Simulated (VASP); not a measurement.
# Cr2B (I4/mcm) in VASP: notebook

The runs below take Cr2B through single point, with r2SCAN.

All numbers are computed with VASP 6.6.1; they aren't measurements. Logs are shortened: lines on timing, memory, paths and dates and some standing lists are left out, and cuts for length are marked.

### Step 1. The cell of the first run

The structure is tetragonal, space group I4/mcm (No. 140). Conventional cell: a = 4.896 Å, b = 4.896 Å, c = 4.066 Å, α = 90.00°, β = 90.00°, γ = 90.00°. Within 2.8 Å of Cr (site symmetry m2m) lie 4 B at 2.09 Å and 11 Cr at 2.27 to 2.59 Å. B (site symmetry 422) has 2 B at 2.03 Å and 8 Cr at 2.09 Å within 2.7 Å.

### Step 2. Single point, r2SCAN (8.12 Å³/atom)

POSCAR reads:

```
Cr2B
1.0
   -2.4482189123      2.4482189123      2.0330457410
    2.4482189123     -2.4482189123      2.0330457410
    2.4482189123      2.4482189123     -2.0330457410
Cr B
4 2
Direct
    0.6642414799      0.1642414799      0.8284829597
    0.1642414799      0.3357585201      0.5000000000
    0.3357585201      0.8357585201      0.1715170403
    0.8357585201      0.6642414799      0.5000000000
    0.2500000000      0.2500000000      0.0000000000
    0.7500000000      0.7500000000      0.0000000000
```

INCAR.step1 reads:

```
SYSTEM = Cr2B
ALGO     = Normal         ! electronic algorithm
EDIFF    = 1E-4           ! SCF threshold, eV
ENCUT    = 520            ! plane-wave cutoff, eV
GGA      = PE             ! functional
ISMEAR   = 0              ! smearing method
LASPH    = .True.         ! aspherical terms in the spheres
LCHARG   = .False.        ! write CHGCAR
LREAL    = .False.        ! projectors in reciprocal space
LWAVE    = .True.         ! write WAVECAR
NBANDS   = 36             ! bands
NELM     = 60             ! most SCF steps
PREC     = Accurate       ! precision mode
SIGMA    = 0.1            ! smearing width, eV
```

INCAR.step2 reads:

```
SYSTEM = Cr2B
ALGO     = Normal         ! electronic algorithm
EDIFF    = 1E-6           ! SCF threshold, eV
ENCUT    = 520            ! plane-wave cutoff, eV
ISIF     = 2              ! what is computed and relaxed
ISMEAR   = 0              ! smearing method
ISTART   = 1            
LASPH    = .True.         ! aspherical terms in the spheres
LCHARG   = .True.         ! write CHGCAR
LELF     = .True.         ! ELF
LMIXTAU  = .True.       
LREAL    = .False.        ! projectors in reciprocal space
LVHAR    = .True.       
LWAVE    = .False.        ! write WAVECAR
METAGGA  = R2SCAN         ! meta-GGA
NBANDS   = 36             ! bands
NELM     = 60             ! most SCF steps
PREC     = Accurate       ! precision mode
SIGMA    = 0.1            ! smearing width, eV
```

KPOINTS reads:

```
k-points
0
Gamma
  12 12 12
  0 0 0
```

Potentials or basis: VASP PAW PBE potentials, release 64 (Cr_pv, B).

On the command line:

```console
$ cat potpaw_PBE.64/Cr_pv/POTCAR potpaw_PBE.64/B/POTCAR > POTCAR
$ cp INCAR.step1 INCAR
$ mpirun -np 1 vasp_std > vasp.out
$ cp INCAR.step2 INCAR
$ mpirun -np 1 vasp_std > vasp.out
```

OUTCAR:

```text
SYSTEM = Cr2B
   EDIFF = 1E-6
   ENCUT = 520
   ISIF = 2
   ISMEAR = 0
   ISTART = 1
   LASPH = .True.
   LREAL = .False.
   METAGGA = R2SCAN
   NELM = 60
   PREC = Accurate

 ion  position               nearest neighbor table
   1  0.664  0.164  0.828-   5 2.09   6 2.09   5 2.09   6 2.09   3 2.27   3 2.35   3 2.35   4 2.59
                             2 2.59   2 2.59   4 2.59   4 2.59   2 2.59   2 2.59   4 2.59
   2  0.164  0.336  0.500-   6 2.09   5 2.09   5 2.09   6 2.09   4 2.27   4 2.35   4 2.35   1 2.59
                             3 2.59   3 2.59   1 2.59   1 2.59   3 2.59   1 2.59   3 2.59
   3  0.336  0.836  0.172-   5 2.09   6 2.09   5 2.09   6 2.09   1 2.27   1 2.35   1 2.35   4 2.59
                             2 2.59   4 2.59   2 2.59   4 2.59   2 2.59   4 2.59   2 2.59
   4  0.836  0.664  0.500-   5 2.09   6 2.09   6 2.09   5 2.09   2 2.27   2 2.35   2 2.35   3 2.59
                             1 2.59   1 2.59   3 2.59   3 2.59   1 2.59   1 2.59   3 2.59
   5  0.250  0.250  0.000-   6 2.03   6 2.03   1 2.09   3 2.09   2 2.09   4 2.09   2 2.09   4 2.09
                             3 2.09   1 2.09
   6  0.750  0.750  0.000-   5 2.03   5 2.03   1 2.09   3 2.09   4 2.09   4 2.09   2 2.09   2 2.09
                             1 2.09   3 2.09

  LATTYP: Found a body centered tetragonal cell.
 ALAT       =     4.8964378246
 C/A-ratio  =     0.8304182811

  Lattice vectors:

 A1 = (  -2.4482189123,   2.4482189123,   2.0330457410)
 A2 = (   2.4482189123,  -2.4482189123,   2.0330457410)
 A3 = (   2.4482189123,   2.4482189123,  -2.0330457410)

Analysis of symmetry for initial positions (statically):
=====================================================================
 Subroutine PRICEL returns:
 Original cell was already a primitive cell.

 Routine SETGRP: Setting up the symmetry group for a
 body centered tetragonal supercell.

 Subroutine GETGRP returns: Found 16 space group operations
 (whereof  8 operations were pure point group operations)
 out of a pool of 16 trial point group operations.

The static configuration has the point symmetry C_4h.
 The point group associated with its full space group is D_4h.

Analysis of symmetry for dynamics (positions and initial velocities):
=====================================================================
 Subroutine PRICEL returns:
 Original cell was already a primitive cell.

 Routine SETGRP: Setting up the symmetry group for a
 body centered tetragonal supercell.

 Subroutine GETGRP returns: Found 16 space group operations
 (whereof  8 operations were pure point group operations)
 out of a pool of 16 trial point group operations.

The dynamic configuration has the point symmetry C_4h.
 The point group associated with its full space group is D_4h.

 Subroutine INISYM returns: Found 16 space group operations
 (whereof  8 operations are pure point group operations),
 and found     1 'primitive' translations

----------------------------------------------------------------------------------------

                                     Primitive cell

  volume of cell :      48.7425

  direct lattice vectors                    reciprocal lattice vectors
    -2.448218912  2.448218912  2.033045741     0.000000000  0.204230103  0.245936424
     2.448218912 -2.448218912  2.033045741     0.204230103  0.000000000  0.245936424
     2.448218912  2.448218912 -2.033045741     0.204230103  0.204230103  0.000000000

  length of vectors
     4.015074927  4.015074927  4.015074927     0.319678995  0.319678995  0.288824981

  position of ions in fractional coordinates (direct lattice)
     0.664241480  0.164241480  0.828482960
     0.164241480  0.335758520  0.500000000
     0.335758520  0.835758520  0.171517040
     0.835758520  0.664241480  0.500000000
     0.250000000  0.250000000  0.000000000
     0.750000000  0.750000000  0.000000000

  ion indices of the primitive-cell ions
   primitive index   ion index
                 1           1
                 2           2
                 3           3
                 4           4
                 5           5
                 6           6

----------------------------------------------------------------------------------------

 KPOINTS: k-points

Automatic generation of k-mesh.
 Grid dimensions read from file:
 generate k-points for:   12   12   12

 Generating k-lattice:

  Cartesian coordinates                     Fractional coordinates (reciprocal lattice)
     0.000000000  0.017019175  0.020494702     0.083333333  0.000000000  0.000000000
     0.017019175  0.000000000  0.020494702     0.000000000  0.083333333  0.000000000
     0.017019175  0.017019175  0.000000000     0.000000000  0.000000000  0.083333333

  Length of vectors
     0.026639916  0.026639916  0.024068748

  Shift w.r.t. Gamma in fractional coordinates (k-lattice)
     0.000000000  0.000000000  0.000000000

 Subroutine IBZKPT returns following result:
 ===========================================

[... 34 lines left out ...]
   EDIFFG = 0.1E-04   stopping-criterion for IOM
   NSW    =      0    number of steps for IOM
   IBRION =     -1    ionic relax: 0-MD 1-quasi-New 2-CG
   NFREE  =      0    steps in history (QN), initial steepest desc. (CG)
   ISIF   =      2    stress and relaxation
   ISYM   =      2    0-nonsym 1-usesym 2-fastsym
   POTIM  = 0.5000    time-step for ionic-motion
   TEBEG  =    0.0;   TEEND  =   0.0 temperature during run
   PSTRESS=    0.0 pullay stress
   NELECT =      54.0000    total number of electrons
   NUPDOWN=      -1.0000    fix difference up-down
   EMIN   =  10.00;   EMAX   =-10.00  energy-range for DOS
   EFERMI =   0.00;   METHOD = LEGACY
   ISMEAR =     0;   SIGMA  =   0.10  broadening in eV -4-tet -1-fermi 0-gaus
   EFERMI_NEDOS =   21; number of points for ismear=-14 and -15
   IALGO  =     38    algorithm
   IMIX   =      4    mixing-type and parameters
     AMIX     =   0.40;   BMIX     =  1.00
     AMIX_MAG =   1.60;   BMIX_MAG =  1.00
  volume/ion in A,a.u.               =       8.12        54.82
  Fermi-wavevector in a.u.,A,eV,Ry     =   1.693962  3.201123 39.041994  2.869506
  Thomas-Fermi vector in A             =   2.775273
   LORBIT       =      0    0 simple, 1 ext, 2 COOP (PROOUT), +10 PAW based schemes
   METAGGA = R2SCAN    functional components
   LHFCALC =     F    Hartree Fock is set to
   AEXX    =    0.0000 exact exchange contribution
   IVDW    =     0    specifies the selected vdW correction
   LEPSILON=     F    determine dielectric tensor
   LRPA    =     F    only Hartree local field effects (RPA)
 non-spin polarized calculation
 Gauss-broadening in eV      SIGMA  =   0.10
  energy-cutoff  :      520.00
  volume of cell :       48.74
 maximum number of plane-waves:      1331
 NGX is ok and might be reduce to    30
   NGX = 15   NGY = 15   NGZ = 15

 number of electron      54.0000027 magnetization

 Free energy of the ion-electron system (eV)
  ---------------------------------------------------
  ext. energy  EPLUGINS =         0.00000000
  ---------------------------------------------------
  free energy    TOTEN  =       -75.23203239 eV

  energy without entropy =      -75.21264215  energy(sigma->0) =      -75.22233727

 E-fermi :  12.8667     XC(G=0): -15.9224

 val. band max:       12.8664167817   @ k =  -0.2500   0.5000   0.0833
 cond. band min:      12.8695701512   @ k =   0.5000   0.1667   0.0000
 fundamental gap:      0.0031533696
 Fermi energy:        12.8666611478

 k-point     1 :       0.0000    0.0000    0.0000
  band No.  band energies     occupation
      1     -32.2483      2.00000
      2     -32.1257      2.00000
      3     -32.1257      2.00000
      4     -32.0777      2.00000
      5     -32.0776      2.00000
      6     -32.0561      2.00000
[... 28 lines left out ...]
     35      16.5659      0.00000
     36      16.6937      0.00000

 k-point     2 :       0.0833   -0.0000    0.0000
  band No.  band energies     occupation
      1     -32.2661      2.00000
      2     -32.1700      2.00000
      3     -32.1639      2.00000
      4     -32.0641      2.00000
      5     -32.0276      2.00000
      6     -32.0076      2.00000
[... 28 lines left out ...]
     35      16.5693      0.00000
     36      16.6097      0.00000
[... 817 lines left out ...]
     35      15.8967      0.00000
     36      16.0461      0.00000

 k-point    24 :      -0.4167    0.1667   -0.0000
  band No.  band energies     occupation
      1     -32.3521      2.00000
      2     -32.2710      2.00000
      3     -32.2184      2.00000
      4     -31.9657      2.00000
      5     -31.9141      2.00000
      6     -31.8521      2.00000
[... 28 lines left out ...]
     35      16.0486      0.00000
     36      16.5325      0.00000

 [... further k-points ...]

------------------------ aborting loop because EDIFF is reached ----------------------------------------

  FORCE on cell =-STRESS in cart. coord.  units (eV):
  Direction    XX          YY          ZZ          XY          YZ          ZX
  --------------------------------------------------------------------------------------
  -------------------------------------------------------------------------------------
  Total       16.0500970     16.0500970     15.9453200      0.0000000      0.0000000      0.0000000
  in kB      527.5706242    527.5706242    524.1265783      0.0000000      0.0000000      0.0000000
  external PRESSURE =     526.4226089 kB  Pullay stress =       0.0000000 kB

 VOLUME and BASIS-vectors are now :
 -----------------------------------------------------------------------------
  energy-cutoff  :      520.00
  volume of cell :       48.74
      direct lattice vectors                 reciprocal lattice vectors
    -2.448218912  2.448218912  2.033045741     0.000000000  0.204230103  0.245936424
     2.448218912 -2.448218912  2.033045741     0.204230103  0.000000000  0.245936424
     2.448218912  2.448218912 -2.033045741     0.204230103  0.204230103  0.000000000

 POSITION                                       TOTAL-FORCE (eV/Angst)
 -----------------------------------------------------------------------------------
      0.80420      3.25242      0.00000         0.000520      0.000520     -0.000000
      1.64402      0.80420      0.00000        -0.000520      0.000520      0.000000
      1.64402     -0.80420      2.03305        -0.000520     -0.000520      0.000000
      0.80420      1.64402      2.03305         0.000520     -0.000520      0.000000
      0.00000      0.00000      1.01652        -0.000000      0.000000     -0.000000
      0.00000      0.00000      3.04957        -0.000000      0.000000     -0.000000
 -----------------------------------------------------------------------------------
    total drift:                                0.000000      0.000000      0.000000

  FREE ENERGIE OF THE ION-ELECTRON SYSTEM (eV)
  ---------------------------------------------------
  free  energy   TOTEN  =       -75.2320323859 eV

  energy  without entropy=      -75.2126421527  energy(sigma->0) =      -75.22233727
```

Run time: 11 min. Hardware: 1 thread of Intel Xeon 6975P-C (Granite Rapids), shared host; peak memory 0.33 GiB.

What came out:

```yaml
Free_energy: -75.2320 eV
Pressure: 52.6 GPa
Band_gap_on_the_k_mesh: zero (bands 27 and 28 overlap by 0.80 eV)
```

Caveat: the cell stands under pressure; the PAW data sets were made with another functional, which shifts forces and pressure a little; the run has no spin polarisation. Spin polarisation is off, so any magnetic state and its effect on volume and gap are missing.

### Step 3. Single point, r2SCAN (8.40 Å³/atom)

This run uses another cell than the first one, of 8.40 Å³/atom.

POSCAR reads:

```
Cr2B
1.0
   -2.4757158433      2.4757158433      2.0559132011
    2.4757158433     -2.4757158433      2.0559132011
    2.4757158433      2.4757158433     -2.0559132011
Cr B
4 2
Direct
    0.6646786143      0.1646786143      0.8293572285
    0.1646786143      0.3353213857      0.5000000000
    0.3353213857      0.8353213857      0.1706427715
    0.8353213857      0.6646786143      0.5000000000
    0.2500000000      0.2500000000      0.0000000000
    0.7500000000      0.7500000000      0.0000000000
```

INCAR.step1 reads:

```
PREC     = Accurate       # precision mode
ENCUT    = 520            # plane-wave cutoff, eV
ISMEAR   = 0              # smearing method
SIGMA    = 0.1            # smearing width, eV
LREAL    = False          # projectors in reciprocal space
LASPH    = True           # aspherical terms in the spheres
NELM     = 60             # most SCF steps
NBANDS   = 36             # bands
GGA      = PE             # functional
ALGO     = Normal         # electronic algorithm
EDIFF    = 1E-4           # SCF threshold, eV
LWAVE    = True           # write WAVECAR
LCHARG   = False          # write CHGCAR
```

INCAR.step2 reads:

```
PREC     = Accurate       # precision mode
ENCUT    = 520            # plane-wave cutoff, eV
EDIFF    = 1E-6           # SCF threshold, eV
ISMEAR   = 0              # smearing method
SIGMA    = 0.1            # smearing width, eV
LREAL    = False          # projectors in reciprocal space
LASPH    = True           # aspherical terms in the spheres
NELM     = 60             # most SCF steps
ALGO     = Normal         # electronic algorithm
ISIF     = 2              # what is computed and relaxed
LWAVE    = False          # write WAVECAR
LCHARG   = True           # write CHGCAR
METAGGA  = R2SCAN         # meta-GGA
LMIXTAU  = True         
LELF     = True           # ELF
LVHAR    = True         
NBANDS   = 36             # bands
ISTART   = 1
```

KPOINTS reads:

```
regular mesh
0
Gamma
  12 12 12
```

Potentials or basis: VASP PAW PBE potentials, release 64 (Cr_pv, B).

On the command line:

```console
$ cat potpaw_PBE.64/Cr_pv/POTCAR potpaw_PBE.64/B/POTCAR > POTCAR
$ cp INCAR.step1 INCAR
$ mpirun -np 1 vasp_std > vasp.out
$ cp INCAR.step2 INCAR
$ mpirun -np 1 vasp_std > vasp.out
```

Run time: 8.7 min. Hardware: 1 thread of Intel Xeon 6975P-C (Granite Rapids), shared host; peak memory 0.34 GiB.

Results (log left out):

- Free energy: -75.6926 eV
- Pressure: 36.4 GPa
- Largest force: 0.004 eV/Å
- Band gap on the k mesh: zero (bands 27 and 28 overlap by 0.74 eV)

Forces on the atoms (eV/Å):
```
Cr  -0.003 -0.003  0.000
Cr   0.003 -0.003  0.000
Cr   0.003  0.003  0.000
Cr  -0.003  0.003  0.000
B    0.000  0.000  0.000
B    0.000  0.000  0.000
```

Stress tensor (GPa, compression positive):
```
36.48  0.00  0.00
 0.00 36.48  0.00
 0.00  0.00 36.15
```

Levels at points of the mesh, in eV from the Fermi level:
```tsv
k point	band 25	band 26	band 27	band 28	band 29	band 30
(0.00, 0.00, 0.00)	-0.84	-0.41	-0.21	0.33	0.33	0.99
(0.50, 0.00, 0.00)	-1.35	-1.35	0.22	0.22	1.36	1.36
(0.50, 0.50, 0.00)	-0.68	-0.58	-0.42	0.26	0.40	0.71
(0.50, 0.50, 0.50)	-1.48	-1.39	-0.55	-0.08	0.39	0.39
```

Caveat: the cell stands under pressure; the PAW data sets were made with another functional, which shifts forces and pressure a little; the run has no spin polarisation. Spin polarisation is off, so any magnetic state and its effect on volume and gap are missing.

### Step 4. Single point, r2SCAN (10.15 Å³/atom)

This run uses another cell than the first one, of 10.15 Å³/atom.

POSCAR reads:

```
Cr2B
1.0
   -2.6367876904      2.6367876904      2.1908232193
    2.6367876904     -2.6367876904      2.1908232193
    2.6367876904      2.6367876904     -2.1908232193
Cr B
4 2
Direct
    0.6678986360      0.1678986360      0.8357972719
    0.1678986360      0.3321013640      0.5000000000
    0.3321013640      0.8321013640      0.1642027281
    0.8321013640      0.6678986360      0.5000000000
    0.2500000000      0.2500000000      0.0000000000
    0.7500000000      0.7500000000      0.0000000000
```

INCAR.step1 reads:

```
ALGO = Normal
EDIFF = 1E-4
ENCUT = 520
GGA = PE
ISMEAR = 0
LASPH = T
LCHARG = F
LREAL = F
LWAVE = T
NBANDS = 36
NELM = 60
PREC = Accurate
SIGMA = 0.1
```

INCAR.step2 reads:

```
ALGO = Normal
EDIFF = 1E-7
ENCUT = 520
ISIF = 2
ISMEAR = 0
ISTART = 1
LASPH = T
LCHARG = T
LELF = T
LMIXTAU = T
LREAL = F
LVHAR = T
LWAVE = F
METAGGA = R2SCAN
NBANDS = 36
NELM = 60
PREC = Accurate
SIGMA = 0.1
```

KPOINTS reads:

```
k-points
0
Gamma
  12 12 12
```

On the command line:

```console
$ cat potpaw_PBE.64/Cr_pv/POTCAR potpaw_PBE.64/B/POTCAR > POTCAR
$ cp INCAR.step1 INCAR
$ mpirun -np 1 vasp_std > vasp.out
$ cp INCAR.step2 INCAR
$ mpirun -np 1 vasp_std > vasp.out
```

It took 9.9 min on 1 thread of Intel Xeon Platinum 8488C (Sapphire Rapids), shared host; peak memory 0.38 GiB.

The run converged. Its results:

- Free energy: -75.7770 eV
- Pressure: -24.1 GPa
- Largest force: 0.021 eV/Å
- Band gap on the k mesh: zero (bands 27 and 28 overlap by 0.49 eV)

Forces on the atoms (eV/Å):
```
Cr  -0.015 -0.015  0.000
Cr   0.015 -0.015  0.000
Cr   0.015  0.015  0.000
Cr  -0.015  0.015  0.000
B    0.000  0.000  0.000
B    0.000  0.000  0.000
```

Stress tensor (GPa, compression positive):
```
-24.04   0.00   0.00
  0.00 -24.04   0.00
  0.00   0.00 -24.23
```

Levels at points of the mesh, in eV from the Fermi level:
| k point | band 24 | band 25 | band 26 | band 27 | band 28 | band 29 | band 30 | band 31 |
| --- | --- | --- | --- | --- | --- | --- | --- | --- |
| (0.00, 0.00, 0.00) | -2.02 | -0.73 | -0.42 | -0.11 | 0.31 | 0.31 | 0.69 | 1.15 |
| (0.50, 0.00, 0.00) | -1.89 | -1.28 | -1.28 | 0.22 | 0.22 | 1.10 | 1.10 | 1.28 |
| (0.50, 0.50, 0.00) | -1.67 | -0.47 | -0.46 | -0.31 | 0.10 | 0.26 | 0.47 | 1.33 |
| (0.50, 0.50, 0.50) | -1.23 | -1.23 | -1.16 | -0.46 | 0.09 | 0.32 | 0.32 | 1.08 |

Caveat: the cell stands under tension; the PAW data sets were made with another functional, which shifts forces and pressure a little; the run has no spin polarisation. Spin polarisation is off, so any magnetic state and its effect on volume and gap are missing.

### Step 5. The runs side by side

```tsv
cell	gap on the mesh (eV)	pressure (GPa)
a = 4.015 Å, angles 104.9, 104.9, 119.2°, 6 atoms, atomic positions A	none	52.6
a = 4.060 Å, angles 104.9, 104.9, 119.2°, 6 atoms, atomic positions A	none	36.4
a = 4.325 Å, angles 104.9, 104.9, 119.1°, 6 atoms, atomic positions B	none	-24.1
```

Alike in all rows: task single point; level r2SCAN; potentials or basis VASP PAW PBE potentials, release 64 (Cr_pv, B); no spin polarisation; k mesh 12 × 12 × 12; cutoff (eV) 520; smearing gaussian 0.1 eV.

Caveats: the PAW data sets were made with another functional, which shifts forces and pressure a little; the run has no spin polarisation; the cell stands under pressure (at least some runs); the cell stands under tension (at least some runs).

Absolute energies hang on the potentials; compare differences alone.
